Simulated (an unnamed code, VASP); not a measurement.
## Cross-check of ZnS (Wurtzite-2H) between VASP and the unnamed code

One calculation is typed for both programs; each brings its own data sets. How far apart do they land? The cell is taken from a series of runs on this material, whose earlier steps may have relaxed, scaled, displaced or heated it; both programs get it as it stands.

Method: plane waves, with VASP 6.6.1 beside it; PBE0, in the unnamed code.

## 1. Set-up

It takes space group P6_3mc (No. 186, hexagonal). Conventional cell: a = 3.811 Å, b = 3.811 Å, c = 6.234 Å, α = 90.00°, β = 90.00°, γ = 120.00°. Zn has 4 S at 2.33 to 2.34 Å nearest. Nearest to S lie 4 Zn at 2.33 to 2.34 Å. Farther neighbours and most contacts between anions are not listed.

## 2. VASP: single point, PBE0

A single point takes one fixed geometry, so differences don't come from the geometry; what else differs is listed under the comparison.

Lines of VASP's logs that name or quote its potential files are left out.

The run reads the wave functions of an earlier VASP run, which isn't shown here.

The input, INCAR:

```
SYSTEM = ZnS
PREC = Accurate
ENCUT = 400
EDIFF = 1E-06
NELM = 100
ISMEAR = 0
SIGMA = 0.01
LREAL = .FALSE.
ALGO = Normal
LHFCALC = .TRUE.
AEXX = 0.25
GGA = PE
LASPH = .TRUE.
NBANDS = 24
PRECFOCK = Fast
LORBIT = 11
LWAVE = .FALSE.
LCHARG = .FALSE.
KPAR = 4
NCORE = 2
ISIF = 2
```

The input, POSCAR:

```
ZnS
1.0
    3.8110000000      0.0000000000      0.0000000000
   -1.9055000000      3.3004228138      0.0000000000
    0.0000000000      0.0000000000      6.2340000000
Zn S
2 2
Direct
    0.6666666667      0.3333333333      0.5050537036
    0.3333333333      0.6666666667      0.0050537036
    0.6666666667      0.3333333333      0.8799462964
    0.3333333333      0.6666666667      0.3799462964
```

The input, KPOINTS:

```
Automatic mesh
0
Gamma
4 4 3
0 0 0
```

PAW data sets: Zn and S (PBE family, release 64).

On the command line:

```
$ mpirun -np 8 vasp_std
```

Numbers of over 12 decimals in the logs are rounded to 6 here.

The program printed:

```text
[banner, memory and clock lines left out]
running    8 mpi-ranks, on    1 nodes
 distrk:  each k-point on    2 cores,    4 groups
 distr:  one band on    2 cores,    1 groups

 POSCAR found type information on POSCAR ZnS
 POSCAR found :  2 types and       4 ions
 LDA part: xc-table for (Slater+PW92), standard interpolation
 found WAVECAR, reading the header
 POSCAR, INCAR and KPOINTS ok, starting setup
 FFT: planning ... GRIDC
 FFT: planning ... GRID_SOFT
 FFT: planning ... GRID
 reading WAVECAR
 the WAVECAR file was read successfully
 initial charge from wavefunction
 entering main loop
       N       E                     dE             d eps       ncg     rms          rms(c)
DAV:   1    -0.178626601054E+02   -0.17863E+02   -0.11843E+00   456   0.326E+01    0.225E+00
DAV:   2    -0.178499801021E+02    0.12680E-01   -0.49671E-01   440   0.112E+01    0.113E+00
DAV:   3    -0.178530675714E+02   -0.30875E-02   -0.57857E-02   496   0.345E+00    0.747E-01
DAV:   4    -0.178539502550E+02   -0.88268E-03   -0.77323E-03   448   0.781E-01    0.401E-01
DAV:   5    -0.178538386328E+02    0.11162E-03   -0.28216E-04   576   0.196E-01    0.230E-01
DAV:   6    -0.178538033117E+02    0.35321E-04   -0.99184E-05   472   0.724E-02    0.127E-01
DAV:   7    -0.178537881610E+02    0.15151E-04   -0.11256E-05   456   0.309E-02    0.694E-02
DAV:   8    -0.178537806714E+02    0.74896E-05   -0.19835E-06   376   0.113E-02    0.362E-02
DAV:   9    -0.178537772833E+02    0.33881E-05   -0.87085E-07   288   0.694E-03    0.195E-02
DAV:  10    -0.178537756606E+02    0.16227E-05   -0.35778E-07   256   0.476E-03    0.106E-02
DAV:  11    -0.178537748210E+02    0.83964E-06   -0.10328E-07   232   0.275E-03
   1 F= -.17853775E+02 E0= -.17853775E+02  d E =-.217872E-39
```

Parts of OUTCAR (step 2):

```text
ion  position               nearest neighbor table
   1  0.667  0.333  0.505-   4 2.33   4 2.33   4 2.33   3 2.34
   2  0.333  0.667  0.005-   3 2.33   3 2.33   3 2.33   4 2.34
   3  0.667  0.333  0.880-   2 2.33   2 2.33   2 2.33   1 2.34
   4  0.333  0.667  0.380-   1 2.33   1 2.33   1 2.33   2 2.34

  LATTYP: Found a hexagonal cell.
 ALAT       =     3.8110000000
 C/A-ratio  =     1.6357911309

 Subroutine GETGRP returns: Found 12 space group operations
 (whereof  6 operations were pure point group operations)

The static configuration has the point symmetry C_3v.
 The point group associated with its full space group is C_6v.

 Found      8 irreducible k-points:

   k-points           NKPTS =      8   k-points in BZ     NKDIM =     48   number of bands    NBANDS=     24

   dimension x,y,z NGX =    28 NGY =   28 NGZ =   42
   dimension x,y,z NGXF=    56 NGYF=   56 NGZF=   84

   ENCUT  =  400.0 eV  29.40 Ry    5.42 a.u.   6.21  6.21 10.17*2*pi/ulx,y,z

   NELECT =      36.0000    total number of electrons

 k-points in reciprocal lattice and weights: Automatic mesh
   0.00000000  0.00000000  0.00000000       0.021
   0.25000000  0.00000000  0.00000000       0.125
   0.50000000  0.00000000  0.00000000       0.062
   0.25000000  0.25000000  0.00000000       0.125
   0.00000000  0.00000000  0.33333333       0.042
   0.25000000  0.00000000  0.33333333       0.250
   0.50000000  0.00000000  0.33333333       0.125
   0.25000000  0.25000000  0.33333333       0.250

  exchange ACFDT corr.  =         0.00000000  see jH, gK, PRB 81, 115126

 average (electrostatic) potential at core
       1 -28.2631       2 -28.2631       3 -84.4620       4 -84.4620

 E-fermi :   1.1619

 k-point     1 :       0.0000    0.0000    0.0000
  band No.  band energies     occupation
    ...
     14       0.0974      2.00000
     15       0.0974      2.00000
     16       1.0245      2.00000
     17       1.0708      2.00000
     18       1.0708      2.00000
     19       5.2343      0.00000
     20       6.1285      0.00000
     21       9.4052      0.00000
     22       9.4052      0.00000
     23       9.7245      0.00000
    ...

 k-point     2 :       0.2500    0.0000    0.0000
  band No.  band energies     occupation
    ...
     14      -2.1610      2.00000
     15      -1.2997      2.00000
     16      -0.6927      2.00000
     17       0.4162      2.00000
     18       0.5889      2.00000
     19       6.9923      0.00000
     20       7.1351      0.00000
     21       8.9834      0.00000
     22       9.6713      0.00000
     23      10.1532      0.00000
    ...

 k-point     3 :       0.5000    0.0000    0.0000
  band No.  band energies     occupation
    ...
     14      -3.3841      2.00000
     15      -2.4457      2.00000
     16      -1.3357      2.00000
     17      -0.7240      2.00000
     18       0.1229      2.00000
     19       6.5784      0.00000
     20       7.3696      0.00000
     21       8.0081      0.00000
     22       9.9971      0.00000
     23      10.7422      0.00000
    ...

  Total        0.5437039      0.5437039      0.4760584      0.0000000      0.0000000      0.0000000
  in kB       11.1095816     11.1095816      9.7273722      0.0000000      0.0000000      0.0000000
  external PRESSURE =      10.6488452 kB  Pullay stress =       0.0000000 kB

  energy-cutoff  :      400.00
  volume of cell :       78.41
      direct lattice vectors                 reciprocal lattice vectors
     3.811000000  0.000000000  0.000000000     0.262398321  0.151495741  0.000000000
    -1.905500000  3.300422814  0.000000000     0.000000000  0.302991482  0.000000000
     0.000000000  0.000000000  6.234000000     0.000000000  0.000000000  0.160410651

 POSITION                                       TOTAL-FORCE (eV/Angst)
 -----------------------------------------------------------------------------------
      1.90550      1.10014      3.14850         0.000000      0.000000      0.007072
     -0.00000      2.20028      0.03150        -0.000000      0.000000      0.007072
      1.90550      1.10014      5.48559        -0.000000     -0.000000     -0.007072
     -0.00000      2.20028      2.36859         0.000000     -0.000000     -0.007072
 -----------------------------------------------------------------------------------
    total drift:                               -0.000000     -0.000000     -0.001582

  FREE ENERGIE OF THE ION-ELECTRON SYSTEM (eV)
  ---------------------------------------------------
  free  energy   TOTEN  =       -17.8537748210 eV

  energy  without entropy=      -17.8537748210  energy(sigma->0) =      -17.85377482

 total charge
# of ion       s       p       d       tot
------------------------------------------
    1        0.485   0.476   9.838  10.800
    2        0.485   0.476   9.838  10.800
    3        1.303   2.478   0.000   3.781
    4        1.303   2.478   0.000   3.781
--------------------------------------------------
tot          3.578   5.909  19.677  29.163

[... 3 further parts left out ...]
```

The k-mesh is coarse for unscreened exact exchange, which converges slowly with it.

## 3. The unnamed code: single point, PBE0

The unnamed code runs on its default PAW (the set named soft_2) files.

The same cell, functional and mesh now go to the unnamed code, which takes its cutoff from its data sets.

The input, input.yaml:

```yaml
crystal:
  lattice:
    - [3.811, 0.0, 0.0]
    - [-1.9055, 3.3004228138, 0.0]
    - [0.0, 0.0, 6.234]
  atoms:
    - { symbol: Zn, position: [0.6666666667, 0.3333333333, 0.5050537036] }
    - { symbol: Zn, position: [0.3333333333, 0.6666666667, 0.0050537036] }
    - { symbol: S, position: [0.6666666667, 0.3333333333, 0.8799462964] }
    - { symbol: S, position: [0.3333333333, 0.6666666667, 0.3799462964] }
kpoints:
  mp_grid: { grid: [4, 4, 3] }
scf:
  occupations: { method: fixed }
hamiltonian:
  xc: pbe0
output:
  efg: { quadrupole_moments_barn: { Zn: 0.122, S: -0.0694 } }
```

On the command line:

```
$ dft run input.yaml --threads 2 --pin off --max-ram 4096MiB --backend cpu --events-out ev --progress --plain --runs-dir out
```

The program printed:

```text
Engine: dft, aarch64-unknown-linux-gnu
Pseudopotentials: kind: paw
Pseudopotential: Zn, paw, valence charge 12, recommended cutoff 420 eV (normal), Zn.paw
Pseudopotential: S, paw, valence charge 6, recommended cutoff 420 eV (normal), S.paw
Functional definition: PBE0
  parameter a = 0.25
  parameter kappa = 0.804
  parameter beta = 0.066725
  exchange = (1 - a)*pbe_x(kappa = kappa, mu = beta*pi^2/3) + a*exact_x
  correlation = pbe_c(beta = beta)
davidson cushion auto → on  (no smearing: the cushion is to keep the highest requested band from converging to the state above it; pin scf.eigensolver.cushion to override)
Crystal: 4 atoms, lattice volume = 78.411 Å³
Basis set: ecut = 420 eV, 1521 PW (Γ)
Bands: 22, of which v1, the nominal top of the filled ones, is band 18 counted from 1 (17 counted from 0)
Symmetry: 12 space group operations
Space group: P63mc (ITA 186), of the structure as read, at distance tolerance 4.3e-5 Å
k-points: 8 of 48 (time reversal used)
Non-local potential: Zn, projectors of the file, l = 0: 2, l = 1: 2, l = 2: 3, l = 3: 1
Non-local potential: S, projectors of the file, l = 0: 2, l = 1: 2, l = 2: 2
PAW form: soft (Blöchl's): semilocal exchange-correlation on the pseudo side does not see the compensation charge
PAW frozen core: Zn, regenerated for the run's functional, and the local potential with it (the file was generated under x = pbe(κ = 0.804, μ = 0.219515), c = pbe(β = 0.066725))
PAW frozen core: S, regenerated for the run's functional, and the local potential with it (the file was generated under x = pbe(κ = 0.804, μ = 0.219515), c = pbe(β = 0.066725))
PAW one-centre angular grid: Zn, 590 points (default); XC on 64 Gauss nodes
PAW one-centre angular grid: S, 110 points (default); XC on 64 Gauss nodes
Initial density: superposition of atomic densities (neutral atoms: chi_scale 0, normalization atom), corrected by the library's trained network
Initial wavefunctions: pseudopotential atomic-orbital guess
Functional: x = pbe(κ = 0.804, μ = 0.219515), c = pbe(β = 0.066725), warm-up for x = 0.75 pbe(κ = 0.804, μ = 0.219515) + 0.25 exact, c = pbe(β = 0.066725)
SCF iter   1: F=—  HF=-8445.390595 eV  |F-HF|=—  |Δ(HF+E_count)|=         —  Δρ=1.49e-3  dr2=9.73e-4  ethr=1.77e-3  ⟨swp⟩=9.9  Hψ=945  notcnv=0
preconditioner: auto → none  [insulator: Δε(μ)=2.217 eV  Ē_g=10.701 eV  n_scr=22 (ndim 8)  ℏωp=25.2 eV  f_vac=0.039]
SCF iter   2: F=-8445.392104 eV  HF=-8445.392655 eV  |F-HF|=5.51e-4  |Δ(HF+E_count)|=   2.06e-3  Δρ=1.03e-3  dr2=4.61e-4  ethr=2.70e-6  ⟨swp⟩=5.6  Hψ=764  notcnv=0
SCF 1 stopped early in 2 iterations: F = -8445.392104 eV  dr2 = 4.61e-4
  greatest PAW one-centre occupation: 0.983 electrons in one spin orbital (limit 2), on the Zn atom at site 0 (counted from 0), in its partial waves of l = 2
Initial density: handed on by an earlier stage of this run
Initial wavefunctions: those handed on with the density
Functional: x = 0.75 pbe(κ = 0.804, μ = 0.219515) + 0.25 exact, c = pbe(β = 0.066725)
Frozen-core exchange: fock
SCF iter   1: F=—  HF=-8447.314222 eV  |F-HF|=—  |Δ(HF+E_count)|=         —  Δρ=1.92e-2  dr2=1.50e-1  ethr=1.28e-5  ⟨swp⟩=6.8  Hψ=957  notcnv=0
preconditioner: auto → none  [insulator: Δε(μ)=4.098 eV  Ē_g=13.991 eV  n_scr=22 (ndim 8)  ℏωp=25.2 eV  f_vac=0.039]
SCF iter   2: F=—  HF=-8447.273814 eV  |F-HF|=—  |Δ(HF+E_count)|=   4.04e-2  Δρ=2.48e-3  dr2=9.79e-3  ethr=1.28e-5  ⟨swp⟩=4.4  Hψ=738  notcnv=0
SCF iter   3: F=—  HF=-8447.291570 eV  |F-HF|=—  |Δ(HF+E_count)|=   1.78e-2  Δρ=4.86e-3  dr2=9.24e-3  ethr=1.28e-5  ⟨swp⟩=4.0  Hψ=673  notcnv=0
SCF iter   4: F=—  HF=-8447.290379 eV  |F-HF|=—  |Δ(HF+E_count)|=   1.19e-3  Δρ=2.06e-3  dr2=1.60e-3  ethr=1.28e-5  ⟨swp⟩=2.0  Hψ=392  notcnv=0
SCF iter   5: F=—  HF=-8447.292518 eV  |F-HF|=—  |Δ(HF+E_count)|=   2.14e-3  Δρ=7.36e-4  dr2=2.31e-4  ethr=3.82e-6  ⟨swp⟩=2.9  Hψ=402  notcnv=0
iter 6 solved again at ethr=7.37e-9 eV; its pass at ethr=5.67e-7 eV (dr2=2.65e-6 eV) is discarded
SCF iter   6: F=-8447.292380 eV  HF=-8447.292382 eV  |F-HF|=1.84e-6  |Δ(HF+E_count)|=   1.37e-4  Δρ=6.37e-5  dr2=5.58e-6  ethr=7.37e-9  ⟨swp⟩=3.1  Hψ=1031  notcnv=0
SCF 2 stopped early in 6 iterations: F = -8447.292380 eV  dr2 = 5.58e-6
  greatest PAW one-centre occupation: 0.986 electrons in one spin orbital (limit 2), on the Zn atom at site 0 (counted from 0), in its partial waves of l = 2
hybrid outer 1: dexx = +3.030e-2 eV, tail = 8.76e-5 eV
Frozen-core exchange: fock
SCF iter   1: F=—  HF=-8447.291254 eV  |F-HF|=—  |Δ(HF+E_count)|=         —  Δρ=1.07e-4  dr2=5.98e-6  ethr=1.22e-6  ⟨swp⟩=2.6  Hψ=399  notcnv=0
preconditioner: auto → none  [insulator: Δε(μ)=4.143 eV  Ē_g=13.750 eV  n_scr=22 (ndim 8)  ℏωp=25.2 eV  f_vac=0.041]
iter 2 solved again at ethr=2.79e-10 eV; its pass at ethr=1.39e-8 eV (dr2=1.00e-7 eV) is discarded
SCF iter   2: F=—  HF=-8447.291254 eV  |F-HF|=—  |Δ(HF+E_count)|=   5.27e-7  Δρ=1.99e-5  dr2=8.94e-7  ethr=2.79e-10  ⟨swp⟩=2.6  Hψ=1043  notcnv=0
SCF iter   3: F=—  HF=-8447.291257 eV  |F-HF|=—  |Δ(HF+E_count)|=   3.65e-6  Δρ=1.91e-5  dr2=2.03e-7  ethr=2.78e-10  ⟨swp⟩=4.6  Hψ=733  notcnv=0  defer=3
SCF iter   4: F=-8447.291257 eV  HF=-8447.291257 eV  |F-HF|=1.38e-8  |Δ(HF+E_count)|=   9.52e-8  Δρ=3.48e-6  dr2=4.63e-8  ethr=2.78e-10  ⟨swp⟩=4.0  Hψ=495  notcnv=0
SCF 3 converged in 4 iterations: F = -8447.291257 eV  dr2 = 4.63e-8
hybrid outer 2: dexx = +1.959e-6 eV, tail = 1.52e-7 eV, Δε = 4.22e-3 eV (about 2.16e-4 eV left of the loop's levels)
hybrid SCF converged: 2 outer / 10 inner (+2 warm-up), last move |dexx| = 1.96e-6 eV, tail = 1.52e-7 eV
Stability not checked: this state was not tested for a lower state beside it, because the functional holds exact exchange (a hybrid, or Hartree-Fock), whose exchange loop this test does not read (fock_operator; see scf.lower_state_search)
Free energy (F): -8447.291255 eV
Frozen-core exchange: fock
Harris-Foulkes:  -8447.291255 eV  (|F-HF|=1.38e-8)
Internal energy: -8447.291255 eV  (E = F + TS)
E sigma→0 (E₀):  -8447.291255 eV
Fermi energy:    4.777993 eV
--- Per-component energies (eV) ---
  E_band       = -66.899329
  E_kinetic    = 476.404849
  E_local      = -4099.819690  (includes V_loc(G=0)·N_el)
  E_nonlocal   = 1294.713011
  E_hartree    = 1724.747389
  E_xc         = -359.784126
  E_vxc        = -215.443187  (∫ρ·V_xc dr)
  E_exx        = -121.387233  (= α·E_x^exact, valence–valence)
  E_paw        = -4854.130603  (= ΣΔE_a)
  E_vpaw       = -729.477761  (= ΣTr[D̂ρ^β])
  E_aug_tail   = -0.000751  (compensation charges beyond the density's cutoff)
  E_ewald      = -2509.019754
  E_core_change = 0.985654  (= ΣΔE_core)
  E_smearing   = -0.000000  (= −TS)
  E_closure    = -0.000000  (closes the sum)
  Σ components = -8447.291255   (vs F -8447.291255, Δ=-1.82e-12)
--- PAW observables at the nuclei: V_zz in 10²¹ V/m², potentials from the cell's mean, atoms counted from 1 ---
  atom   1  Zn V_zz =    +0.113244   η = 0.0000   by run symmetry: allowed   C_q = +0.3341 MHz
            electrostatic potential = -3942.820413 V   contact ρ = none
  atom   2  Zn V_zz =    +0.113244   η = 0.0000   by run symmetry: allowed   C_q = +0.3341 MHz
            electrostatic potential = -3942.820413 V   contact ρ = none
  atom   3  S  V_zz =    +0.499074   η = 0.0000   by run symmetry: allowed   C_q = -0.8375 MHz
            electrostatic potential = -1632.907723 V   contact ρ = none
  atom   4  S  V_zz =    +0.499074   η = 0.0000   by run symmetry: allowed   C_q = -0.8375 MHz
            electrostatic potential = -1632.907723 V   contact ρ = none
--- Band table (eV; the first three rows and the last of 8) ---
  k-point 0: bands = [... 14 lower, 3.8078, 4.7261, 4.7780, 4.7780, 8.9217]
  k-point 1: bands = [... 14 lower, 4.0339, 4.0339, 4.5173, 4.5173, 10.1080]
  k-point 2: bands = [... 14 lower, 2.4020, 3.0179, 4.1195, 4.2970, 10.6849]
  k-point 7: bands = [... 14 lower, 1.6619, 2.4040, 2.6411, 3.4996, 11.1878]
  guard bands above this table: 3 of the run's 22 bands. The solve was not asked for them (output.publish_guard_bands: true or output.eigenvalues: true publishes all)
```

The job ended after 18 s (2 threads of Arm Neoverse N1, shared host; peak memory 0.94 GiB).

## 4. Side by side

Known differences besides the potentials themselves: exact exchange at q = 0 is treated differently, which shows on coarse meshes; VASP keeps PBE cores, the unnamed code makes them for the functional; fixed occupations in the unnamed code, narrow Gaussian smearing in VASP; the cutoff is 420 eV in the unnamed code and 400 eV in VASP; VASP takes a coarser grid for exact exchange (PRECFOCK = Fast). Total energies have different zeros and are not compared.

The two programs side by side:

| quantity | unnamed code | VASP | difference |
| --- | --- | --- | --- |
| gap on the k mesh (eV) | 4.144 | 4.163 | -0.020 |

A gap on the mesh is an upper bound, since the band edges may lie between its points.

## 5. Outcome

| Item | Value |
| --- | --- |
| difference in gap on the k mesh (single point, PBE0) | -0.020 eV |

The difference in gap on the k mesh is -0.020 eV (single point, PBE0), within the 0.08 eV picked in this series as the mark of a large difference. Such differences can come from data sets, numerical settings and the points named under the comparisons, not from the functional's error against experiment.

[Lines on the potential files, build, host, timing and source positions are cut from VASP's logs without a mark.]

[Logs are printed without paths, hosts, clocks, repeated set-up lines and the standing remarks that a program may print on its own settings, such as how far it seeks lower states.]

[Hosts, paths, dates, database ids (printed as entryN), source tags and the programs' standing remarks are cut or masked in the printed files.]

[VASP runs that did not converge can be left out without a line of their own.]
